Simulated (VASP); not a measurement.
# Energy against moment in FeNi3 (Awaruite), part 3 of 3

Aim: the energy of FeNi3 (Awaruite) as a function of its total moment. The start is a cell from a database of measured crystal structures.

VASP 6.6.1, plane waves and PAW; the level of theory is named at each step.

Still holding for the runs below: The magnetic state follows from one typed start and may not be the lowest. The k-mesh is coarse for a metal.

So far. Step 8 (Fixed spin moment, fixed moment 5.45): Energy at zero smearing: -50.65180 eV. Step 8 (Fixed spin moment, fixed moment 5.45): The run ends at a pressure of -5.39 GPa.

## (9) Fixed spin moment, fixed moment 6.54

Level of this step: r2SCAN, spin-polarised, total moment fixed; plane waves and PAW (Ni, Fe) (VASP).

INCAR

```
SYSTEM = FeNi3
PREC = Accurate
ENCUT = 350
EDIFF = 1E-06
NELM = 150
ISMEAR = 1
SIGMA = 0.05
LREAL = .FALSE.
ALGO = Normal
METAGGA = R2SCAN
LASPH = .TRUE.
NBANDS = 33
ISPIN = 2
MAGMOM = 1.09 1.09 1.09 3.27
LMAXMIX = 4
LORBIT = 11
LWAVE = .FALSE.
LCHARG = .FALSE.
AMIX = 0.2
BMIX = 1E-04
AMIX_MAG = 0.8
BMIX_MAG = 1E-04
NUPDOWN = 6.54
```

POSCAR

```
FeNi3
1.0
    3.5450000000      0.0000000000      0.0000000000
    0.0000000000      3.5450000000      0.0000000000
    0.0000000000      0.0000000000      3.5450000000
Ni Fe
3 1
Direct
    0.5000000000      0.5000000000      0.0000000000
    0.5000000000      0.0000000000      0.5000000000
    0.0000000000      0.5000000000      0.5000000000
    0.0000000000      0.0000000000      0.0000000000
```

KPOINTS

```
Automatic mesh
0
Gamma
7 7 7
0 0 0
```

Potentials, in the order of the species: Ni and Fe (PBE family, release 64).

On the command line:

```bash
> mpirun -np 1 vasp_std
```

What it wrote:

```text
[... set-up lines as in an earlier step ...]
 entering main loop
       N       E                     dE             d eps       ncg     rms          rms(c)
DAV:   1     0.178527830883E+03    0.17853E+03   -0.13184E+04  2888   0.125E+03
DAV:   2    -0.452689438125E+02   -0.22380E+03   -0.20751E+03  2648   0.268E+02
DAV:   3    -0.589565633605E+02   -0.13688E+02   -0.13145E+02  2982   0.870E+01
DAV:   4    -0.591489290093E+02   -0.19237E+00   -0.19218E+00  2996   0.107E+01
[...]
DAV:  15    -0.502864491615E+02    0.62167E-05   -0.18101E-05  3676   0.960E-02    0.164E-02
DAV:  16    -0.502864543645E+02   -0.52030E-05   -0.55523E-06  2961   0.410E-02    0.183E-02
DAV:  17    -0.502864542035E+02    0.16098E-06   -0.16352E-06  1999   0.372E-02
   1 F= -.50286454E+02 E0= -.50286263E+02  d E =-.574515E-03  mag=     6.5400
```

Run time: 54 s. Hardware: 1 MPI rank of Intel Xeon 6975P-C (Granite Rapids), shared host; peak memory 0.17 GiB.

From OUTCAR (step 9):

```text
  Total       -0.1731912     -0.1731912     -0.1731912      0.0000000     -0.0000000      0.0000000
  in kB       -6.2285602     -6.2285602     -6.2285602      0.0000000     -0.0000000      0.0000000
  external PRESSURE =      -6.2285602 kB  Pullay stress =       0.0000000 kB

  FREE ENERGIE OF THE ION-ELECTRON SYSTEM (eV)
  ---------------------------------------------------
  free  energy   TOTEN  =       -50.2864542035 eV

  energy  without entropy=      -50.2858796882  energy(sigma->0) =      -50.28626270

 magnetization (x)
# of ion       s       p       d       tot
------------------------------------------
    1       -0.003  -0.025   1.078   1.050
    2       -0.003  -0.025   1.078   1.050
    3       -0.003  -0.025   1.078   1.050
    4        0.043   0.035   3.332   3.409
--------------------------------------------------
tot          0.035  -0.041   6.567   6.560

[... 3 parts as in an earlier step ...]

[... 1 further part left out ...]
[key lines of the parts left out:]
E-fermi :   8.2082
```

Energy at zero smearing: -50.28626 eV.

The run ends at a pressure of -0.62 GPa.

## (10) Fixed spin moment, fixed moment 7.63

INCAR, as its differences from that of step 9:

```diff
@@ -13,3 +13,3 @@
 ISPIN = 2
-MAGMOM = 1.09 1.09 1.09 3.27
+MAGMOM = 1.27 1.27 1.27 3.81
 LMAXMIX = 4
@@ -22,2 +22,2 @@
 BMIX_MAG = 1E-04
-NUPDOWN = 6.54
+NUPDOWN = 7.63
```

POSCAR is that of step 9.

KPOINTS is that of step 9.

On the command line:

```bash
> mpirun -np 1 vasp_std
```

What it wrote:

```text
[... set-up lines as in an earlier step ...]
 entering main loop
       N       E                     dE             d eps       ncg     rms          rms(c)
DAV:   1     0.180477714133E+03    0.18048E+03   -0.13224E+04  2888   0.125E+03
DAV:   2    -0.442988257438E+02   -0.22478E+03   -0.20871E+03  2648   0.269E+02
DAV:   3    -0.579790199491E+02   -0.13680E+02   -0.13142E+02  2967   0.869E+01
DAV:   4    -0.581717715955E+02   -0.19275E+00   -0.19258E+00  3002   0.107E+01
[...]
DAV:  14    -0.491224522442E+02    0.65088E-04   -0.10279E-04  3988   0.216E-01    0.366E-02
DAV:  15    -0.491224714980E+02   -0.19254E-04   -0.37415E-05  3293   0.716E-02    0.248E-02
DAV:  16    -0.491224724852E+02   -0.98719E-06   -0.40166E-06  2788   0.393E-02
   1 F= -.49122472E+02 E0= -.49122045E+02  d E =-.128292E-02  mag=     7.6300
```

Wall time 48 s (1 MPI rank); peak memory 0.16 GiB.

Parts of OUTCAR (step 10):

```text
  Total        1.6317283      1.6317283      1.6317283      0.0000000      0.0000000      0.0000000
  in kB       58.6826502     58.6826502     58.6826502      0.0000000      0.0000000      0.0000000
  external PRESSURE =      58.6826502 kB  Pullay stress =       0.0000000 kB

  FREE ENERGIE OF THE ION-ELECTRON SYSTEM (eV)
  ---------------------------------------------------
  free  energy   TOTEN  =       -49.1224724852 eV

  energy  without entropy=      -49.1211895697  energy(sigma->0) =      -49.12204485

 magnetization (x)
# of ion       s       p       d       tot
------------------------------------------
    1        0.016   0.038   1.246   1.300
    2        0.016   0.038   1.246   1.300
    3        0.016   0.038   1.246   1.300
    4        0.060   0.103   3.459   3.621
--------------------------------------------------
tot          0.107   0.218   7.196   7.521

[... 3 parts as in an earlier step ...]

[... 1 further part left out ...]
[key lines of the parts left out:]
E-fermi :   7.9067
```

Spin moment in the PAW sphere by atom:

| atom | spin moment in the PAW sphere (μB) |
| --- | --- |
| Ni1 | 1.30 |
| Ni2 | 1.30 |
| Ni3 | 1.30 |
| Fe4 | 3.62 |

Energy at zero smearing: -49.12204 eV.

The run ends at a pressure of 5.87 GPa.

## (11) Summary

This step: fixed spin moments, r2SCAN; plane waves and PAW (VASP 6.6.1).

No new run; the numbers come from the runs before.

Numbers from this step:

| Property | Result |
| --- | --- |
| free moment | 5.086 μB |
| magnetic energy | 538.0 meV/magnetic atom |

The energy above the free run by moment of the cell:

```
moment of the cell (μB)  energy above the free run (meV/magnetic atom)
                   0.00                                            538
                   1.09                                            344
                   2.18                                            239
                   3.27                                            140
                   4.36                                           41.2
                   5.45                                           5.32
                   6.54                                           96.7
                   7.63                                            388
```

## (12) Summary of results

| Property | Result |
| --- | --- |
| free moment | 5.09 μB |

Left free, the cell holds 5.09 μB. Forcing 7.63 μB costs 388 meV a magnetic atom. Magnetism lowers the energy, by the amount in the table.

[Lines on the potential files, build, host, timing and source positions are cut from VASP's logs without a mark.]

[Logs are printed without paths, hosts, clocks, repeated set-up lines and the standing remarks that a program may print on its own settings, such as how far it seeks lower states.]

[Hosts, paths, dates, database ids (printed as entryN), source tags and the programs' standing remarks are cut or masked in the printed files.]

[Runs that stopped without an error message from VASP are left out.]

[In band tables of VASP the shares of atoms and orbitals are scaled to a sum of 1 inside the atoms' spheres.]
